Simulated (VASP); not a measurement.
# LiMg (Pm-3m) in VASP: a series of runs

The runs below take LiMg through single point, with PBE, r2SCAN.

Program: VASP 6.6.1. These are calculated values, not measurements. Logs are shortened: lines on timing, memory, paths and dates and some standing lists are left out, and cuts for length are marked.

## Step 1: The undisturbed crystal

The structure is cubic, space group Pm-3m (No. 221). The conventional cell has a = 3.431 Å, b = 3.431 Å, c = 3.431 Å, α = 90.00°, β = 90.00°, γ = 90.00°. Li (site symmetry m-3m) has 8 Mg at 2.97 Å as nearest neighbours. Mg (site symmetry m-3m) is surrounded by 8 Li at 2.97 Å.

The cell comes from a database or a generator and needn't be the stable form of this composition.

## Step 2: Single point, PBE (strained and moved within a subgroup)

Input file INCAR:

```
ALGO     = Normal         # electronic algorithm
EDIFF    = 1E-6           # SCF threshold, eV
ENCUT    = 520            # plane-wave cutoff, eV
GGA      = PE             # functional
ISIF     = 2              # what is computed and relaxed
ISMEAR   = 0              # smearing method
LASPH    = True           # aspherical terms in the spheres
LCHARG   = True           # write CHGCAR
LELF     = True           # ELF
LREAL    = False          # projectors in reciprocal space
LVHAR    = True         
LWAVE    = False          # write WAVECAR
NBANDS   = 10             # bands
NELM     = 100            # most SCF steps
PREC     = Accurate       # precision mode
SIGMA    = 0.1            # smearing width, eV
```

Input file KPOINTS:

```
k-points
0
Gamma
  12 12 12
```

Input file POSCAR:

```
LiMg
1.0
    3.4487961948     -0.0683065200      0.0683065200
   -0.0683065200      3.4487961948      0.0683065200
    0.0683065200      0.0683065200      3.4487961948
Li Mg
1 1
Direct
    0.0253570348      0.0253570348     -0.0253570348
    0.4746429652      0.4746429652      0.5253570348
```

Potentials or basis: VASP PAW PBE potentials, release 64 (Li_sv, Mg).

Run with:

```sh
$ cat potpaw_PBE.64/Li_sv/POTCAR potpaw_PBE.64/Mg/POTCAR > POTCAR
$ mpirun -np 1 vasp_std > vasp.out
```

OUTCAR:

```text
EDIFF = 1E-6
   ENCUT = 520
   GGA = PE
   ISIF = 2
   ISMEAR = 0
   LASPH = True
   LREAL = False
   NELM = 100
   PREC = Accurate

 ion  position               nearest neighbor table
   1  0.025  0.025  0.975-   2 2.58   2 2.95   2 2.95   2 2.95   2 3.13   2 3.13   2 3.13
   2  0.475  0.475  0.525-   1 2.58   1 2.95   1 2.95   1 2.95   1 3.13   1 3.13   1 3.13

  LATTYP: Found a trigonal (rhomboedric) cell.
 ALAT       =     3.4501488018
 COS(alpha) =    -0.0391887851

  Lattice vectors:

 A1 = (  -3.4487961948,   0.0683065200,  -0.0683065200)
 A2 = (   0.0683065200,  -3.4487961948,  -0.0683065200)
 A3 = (   0.0683065200,   0.0683065200,   3.4487961948)

Analysis of symmetry for initial positions (statically):
=====================================================================
 Subroutine PRICEL returns:
 Original cell was already a primitive cell.

 Routine SETGRP: Setting up the symmetry group for a
 trigonal (rhombohedral) supercell.

 Subroutine GETGRP returns: Found  6 space group operations
 (whereof  6 operations were pure point group operations)
 out of a pool of 12 trial point group operations.

The static configuration has the point symmetry C_3v.

Analysis of symmetry for dynamics (positions and initial velocities):
=====================================================================
 Subroutine PRICEL returns:
 Original cell was already a primitive cell.

 Routine SETGRP: Setting up the symmetry group for a
 trigonal (rhombohedral) supercell.

 Subroutine GETGRP returns: Found  6 space group operations
 (whereof  6 operations were pure point group operations)
 out of a pool of 12 trial point group operations.

The dynamic configuration has the point symmetry C_3v.

 Subroutine INISYM returns: Found  6 space group operations
 (whereof  6 operations are pure point group operations),
 and found     1 'primitive' translations

----------------------------------------------------------------------------------------

                                     Primitive cell

  volume of cell :      40.9717

  direct lattice vectors                    reciprocal lattice vectors
     3.448796195 -0.068306520  0.068306520     0.290188514  0.005863579 -0.005863579
    -0.068306520  3.448796195  0.068306520     0.005863579  0.290188514 -0.005863579
     0.068306520  0.068306520  3.448796195    -0.005863579 -0.005863579  0.290188514

  length of vectors
     3.450148802  3.450148802  3.450148802     0.290306969  0.290306969  0.290306969

  position of ions in fractional coordinates (direct lattice)
     0.025357035  0.025357035  0.974642965
     0.474642965  0.474642965  0.525357035

  ion indices of the primitive-cell ions
   primitive index   ion index
                 1           1
                 2           2

----------------------------------------------------------------------------------------

 KPOINTS: k-points

Automatic generation of k-mesh.
 Grid dimensions read from file:
 generate k-points for:   12   12   12

 Generating k-lattice:

  Cartesian coordinates                     Fractional coordinates (reciprocal lattice)
     0.024182376  0.000488632 -0.000488632     0.083333333  0.000000000 -0.000000000
     0.000488632  0.024182376 -0.000488632     0.000000000  0.083333333 -0.000000000
    -0.000488632 -0.000488632  0.024182376    -0.000000000 -0.000000000  0.083333333

  Length of vectors
     0.024192247  0.024192247  0.024192247

  Shift w.r.t. Gamma in fractional coordinates (k-lattice)
     0.000000000  0.000000000  0.000000000

 Subroutine IBZKPT returns following result:
 ===========================================

 Found    189 irreducible k-points:

 Following reciprocal coordinates:
            Coordinates               Weight
  0.000000  0.000000  0.000000      1.000000
  0.083333 -0.000000  0.000000      6.000000
  0.166667 -0.000000  0.000000      6.000000
  0.250000  0.000000  0.000000      6.000000
  0.333333 -0.000000  0.000000      6.000000
  0.416667 -0.000000  0.000000      6.000000
[... 16 lines left out ...]
  0.500000  0.166667  0.000000     12.000000
 -0.416667  0.166667 -0.000000     12.000000
 [... further k-points ...]
   k-points           NKPTS =    189   k-points in BZ     NKDIM =    189   number of bands    NBANDS=     10
   number of dos      NEDOS =    301   number of ions     NIONS =      2
   total plane-waves  NPLWV =  21952
   dimension x,y,z NGX =    28 NGY =   28 NGZ =   28
   dimension x,y,z NGXF=    56 NGYF=   56 NGZF=   56
   ions per type =               1   1
   NGX,Y,Z   is equivalent  to a cutoff of  13.49, 13.49, 13.49 a.u.
   NGXF,Y,Z  is equivalent  to a cutoff of  26.98, 26.98, 26.98 a.u.
 SYSTEM =  unknown system
   PREC   = accura    normal or accurate (medium, high low for compatibility)
   ISTART =      0    job   : 0-new  1-cont  2-samecut
   ICHARG =      2    charge: 1-file 2-atom 10-const
   ISPIN  =      1    spin polarized calculation?
   LNONCOLLINEAR =      F non collinear calculations
   LSORBIT =      F    spin-orbit coupling
   LASPH  =      T    aspherical Exc in radial PAW
   ENCUT  =  520.0 eV  38.22 Ry    6.18 a.u.   6.41  6.41  6.41*2*pi/ulx,y,z
   NELM   =    100;   NELMIN=  2; NELMDL= -5     # of ELM steps
   EDIFF  = 0.1E-05   stopping-criterion for ELM
   LREAL  =      F    real-space projection
   EDIFFG = 0.1E-04   stopping-criterion for IOM
   NSW    =      0    number of steps for IOM
   IBRION =     -1    ionic relax: 0-MD 1-quasi-New 2-CG
   NFREE  =      0    steps in history (QN), initial steepest desc. (CG)
   ISIF   =      2    stress and relaxation
   ISYM   =      2    0-nonsym 1-usesym 2-fastsym
   POTIM  = 0.5000    time-step for ionic-motion
   TEBEG  =    0.0;   TEEND  =   0.0 temperature during run
   PSTRESS=    0.0 pullay stress
   NELECT =       5.0000    total number of electrons
   NUPDOWN=      -1.0000    fix difference up-down
   EMIN   =  10.00;   EMAX   =-10.00  energy-range for DOS
   EFERMI =   0.00;   METHOD = LEGACY
   ISMEAR =     0;   SIGMA  =   0.10  broadening in eV -4-tet -1-fermi 0-gaus
   EFERMI_NEDOS =   21; number of points for ismear=-14 and -15
   IALGO  =     38    algorithm
   IMIX   =      4    mixing-type and parameters
     AMIX     =   0.40;   BMIX     =  1.00
     AMIX_MAG =   1.60;   BMIX_MAG =  1.00
  volume/ion in A,a.u.               =      20.49       138.25
  Fermi-wavevector in a.u.,A,eV,Ry     =   0.812026  1.534507  8.971498  0.659386
  Thomas-Fermi vector in A             =   1.921493
   LORBIT       =      0    0 simple, 1 ext, 2 COOP (PROOUT), +10 PAW based schemes
   GGA     = PE    functional components
   LHFCALC =     F    Hartree Fock is set to
   AEXX    =    0.0000 exact exchange contribution
   IVDW    =     0    specifies the selected vdW correction
   LEPSILON=     F    determine dielectric tensor
   LRPA    =     F    only Hartree local field effects (RPA)
 non-spin polarized calculation
 Gauss-broadening in eV      SIGMA  =   0.10
  energy-cutoff  :      520.00
  volume of cell :       40.97
 maximum number of plane-waves:      1132
 NGX is ok and might be reduce to    28
   NGX = 13   NGY = 13   NGZ = 13

 number of electron       4.9999999 magnetization

 Free energy of the ion-electron system (eV)
  ---------------------------------------------------
  ext. energy  EPLUGINS =         0.00000000
  ---------------------------------------------------
  free energy    TOTEN  =        -3.40701505 eV

  energy without entropy =       -3.40128714  energy(sigma->0) =       -3.40415110

 E-fermi :   1.7397     XC(G=0):  -7.9984

 val. band max:        1.7373237586   @ k =  -0.3333  -0.3333   0.0833
 cond. band min:       1.7549425151   @ k =   0.5000   0.4167   0.3333
 fundamental gap:      0.0176187565
 Fermi energy:         1.7397354861

 k-point     1 :       0.0000    0.0000    0.0000
  band No.  band energies     occupation
      1     -44.4612      2.00000
      2      -3.7684      2.00000
      3       6.5394      0.00000
      4       6.8585      0.00000
      5       6.8585      0.00000
      6       7.6176      0.00000
      7       7.6176      0.00000
      8      12.7037      0.00000
      9      16.8034      0.00000
     10      16.8034      0.00000

 k-point     2 :       0.0833   -0.0000    0.0000
  band No.  band energies     occupation
      1     -44.4611      2.00000
      2      -3.6912      2.00000
      3       5.5005      0.00000
      4       6.7330      0.00000
      5       6.9293      0.00000
      6       7.7097      0.00000
      7       8.8749      0.00000
      8      12.8016      0.00000
      9      15.8958      0.00000
     10      15.9795      0.00000

 k-point     3 :       0.1667   -0.0000    0.0000
  band No.  band energies     occupation
      1     -44.4607      2.00000
      2      -3.4610      2.00000
      3       4.0117      0.00000
      4       6.9551      0.00000
      5       7.1426      0.00000
      6       7.9835      0.00000
      7      10.3040      0.00000
      8      13.1126      0.00000
      9      14.5645      0.00000
     10      14.6514      0.00000

 k-point     4 :       0.2500    0.0000    0.0000
  band No.  band energies     occupation
      1     -44.4604      2.00000
      2      -3.0822      2.00000
      3       2.6232      0.00000
      4       7.3306      0.00000
      5       7.4986      0.00000
      6       8.4308      0.00000
      7      11.2285      0.00000
      8      13.0185      0.00000
      9      13.1655      0.00000
     10      14.1985      0.00000

 k-point     5 :       0.3333   -0.0000    0.0000
  band No.  band energies     occupation
      1     -44.4599      2.00000
      2      -2.5665      2.00000
      3       1.3780      2.00000
      4       7.8448      0.00000
      5       7.9912      0.00000
      6       9.0340      0.00000
      7      11.3114      0.00000
      8      11.9013      0.00000
      9      12.3599      0.00000
     10      13.7099      0.00000

 k-point     6 :       0.4167   -0.0000    0.0000
  band No.  band energies     occupation
      1     -44.4596      2.00000
      2      -1.9594      2.00000
      3       0.3308      2.00000
      4       8.4572      0.00000
      5       8.5815      0.00000
      6       9.7326      0.00000
      7      10.5586      0.00000
      8      10.8431      0.00000
      9      12.3356      0.00000
     10      12.4936      0.00000
[... 183 lines left out ...]
 k-point    21 :       0.3333    0.1667    0.0000
  band No.  band energies     occupation
      1     -44.4596      2.00000
      2      -2.2063      2.00000
      3       1.5287      1.99717
      4       5.2670      0.00000
      5       8.2640      0.00000
      6       9.6048      0.00000
      7      10.7843      0.00000
      8      12.2080      0.00000
      9      13.8401      0.00000
     10      14.3424      0.00000

 k-point    22 :       0.4167    0.1667    0.0000
  band No.  band energies     occupation
      1     -44.4592      2.00000
      2      -1.5850      2.00000
      3       0.5115      2.00000
      4       5.8879      0.00000
      5       8.4218      0.00000
      6       8.9333      0.00000
      7      10.9337      0.00000
      8      11.4823      0.00000
      9      13.3429      0.00000
     10      14.8562      0.00000

 k-point    23 :       0.5000    0.1667    0.0000
  band No.  band energies     occupation
      1     -44.4591      2.00000
      2      -1.2125      2.00000
      3       0.0210      2.00000
      4       6.6324      0.00000
      5       7.4503      0.00000
      6       9.3518      0.00000
      7      10.4375      0.00000
      8      11.5326      0.00000
      9      13.1620      0.00000
     10      14.5555      0.00000

 k-point    24 :      -0.4167    0.1667   -0.0000
  band No.  band energies     occupation
      1     -44.4592      2.00000
      2      -1.6803      2.00000
      3       0.6530      2.00000
      4       6.4459      0.00000
      5       7.6794      0.00000
      6       8.9223      0.00000
      7      10.7634      0.00000
      8      11.3754      0.00000
      9      13.5694      0.00000
     10      14.1423      0.00000

 [... further k-points ...]

------------------------ aborting loop because EDIFF is reached ----------------------------------------

  FORCE on cell =-STRESS in cart. coord.  units (eV):
  Direction    XX          YY          ZZ          XY          YZ          ZX
  --------------------------------------------------------------------------------------
  -------------------------------------------------------------------------------------
  Total        0.0817507      0.0817507      0.0817507      0.4673980     -0.4673980     -0.4673980
  in kB        3.1968151      3.1968151      3.1968151     18.2773414    -18.2773414    -18.2773414
  external PRESSURE =       3.1968151 kB  Pullay stress =       0.0000000 kB

 VOLUME and BASIS-vectors are now :
 -----------------------------------------------------------------------------
  energy-cutoff  :      520.00
  volume of cell :       40.97
      direct lattice vectors                 reciprocal lattice vectors
     3.448796195 -0.068306520  0.068306520     0.290188514  0.005863579 -0.005863579
    -0.068306520  3.448796195  0.068306520     0.005863579  0.290188514 -0.005863579
     0.068306520  0.068306520  3.448796195    -0.005863579 -0.005863579  0.290188514

 POSITION                                       TOTAL-FORCE (eV/Angst)
 -----------------------------------------------------------------------------------
      0.15229      0.15229      3.36481        -0.450983     -0.450983      0.450983
      1.64041      1.64041      1.87669         0.450983      0.450983     -0.450983
 -----------------------------------------------------------------------------------
    total drift:                                0.000402      0.000402     -0.000402

  FREE ENERGIE OF THE ION-ELECTRON SYSTEM (eV)
  ---------------------------------------------------
  free  energy   TOTEN  =        -3.4070150498 eV

  energy  without entropy=       -3.4012871437  energy(sigma->0) =       -3.40415110
```

It took 32 s on 1 thread of Intel Xeon Platinum 8488C (Sapphire Rapids), shared host; peak memory 0.21 GiB.

What came out:

- Free energy: -3.4070 eV
- Largest force: 0.781 eV/Å
- Band gap on the k mesh: none (metal or under the smearing width)

Forces in eV/Å, atoms in the order of the input:
```
Li  -0.451 -0.451  0.451
Mg   0.451  0.451 -0.451
```

Caveat: the cutoff is under 1.25 times the usual one of these potentials, so pressure, stress and relaxed cells hold a basis-set (Pulay) error.

## Step 3: Single point, r2SCAN (functional r2SCAN, strained and moved within the space group)

Input file POSCAR:

```
LiMg
1.0
    3.4642334683      0.0000000000      0.0000000000
    0.0000000000      3.4642334683      0.0000000000
    0.0000000000      0.0000000000      3.4642334683
Li Mg
1 1
Direct
    0.0000000000      0.0000000000      0.0000000000
    0.5000000000      0.5000000000      0.5000000000
```

Input file INCAR.step1:

```
SYSTEM = LiMg
PREC = Accurate ; ENCUT = 520
ISMEAR = 0 ; SIGMA = 0.1
LREAL = .False. ; LASPH = .True.
NELM = 100 ; NBANDS = 10
GGA = PE ; ALGO = Normal
EDIFF = 1E-4 ; LWAVE = .True.
LCHARG = .False.
```

Input file INCAR.step2:

```
SYSTEM = LiMg
PREC = Accurate ; ENCUT = 520
EDIFF = 1E-7 ; ISMEAR = 0
SIGMA = 0.1 ; LREAL = .False.
LASPH = .True. ; NELM = 100
ALGO = Normal ; ISIF = 2
LWAVE = .False. ; LCHARG = .False.
METAGGA = R2SCAN ; LMIXTAU = .True.
NBANDS = 10 ; ISTART = 1
```

Input file KPOINTS:

```
regular mesh
0
Gamma
  12 12 12
  0 0 0
```

Potentials or basis: VASP PAW PBE potentials, release 64 (Li_sv, Mg).

Run with:

```sh
$ cat potpaw_PBE.64/Li_sv/POTCAR potpaw_PBE.64/Mg/POTCAR > POTCAR
$ cp INCAR.step1 INCAR
$ mpirun -np 1 vasp_std > vasp.out
$ cp INCAR.step2 INCAR
$ mpirun -np 1 vasp_std > vasp.out
```

Run time: 1.8 min. Hardware: 1 thread of Intel Xeon Platinum 8488C (Sapphire Rapids), shared host; peak memory 0.18 GiB.

It converged, with:

```yaml
Free_energy: -6.6442 eV
Band_gap_on_the_k_mesh: none (metal or under the smearing width)
```

Levels at points of the mesh, in eV from the Fermi level:
```
           k point  band 1  band 2  band 3  band 4  band 5  band 6
(0.00, 0.00, 0.00)  -47.67   -5.84    5.41    5.41    5.41    6.13
(0.50, 0.00, 0.00)  -47.67   -3.44   -2.14    8.01    8.01    8.68
(0.50, 0.50, 0.00)  -47.67   -0.61   -0.61    0.42    2.26   10.80
(0.50, 0.50, 0.50)  -47.67    2.47    2.47    2.47    2.70    2.70
```

Caveat: the cutoff is under 1.25 times the usual one of these potentials, so pressure, stress and relaxed cells hold a basis-set (Pulay) error; the PAW data sets were made with another functional, which shifts forces and pressure a little.

(Continued in part 2 of 2.)
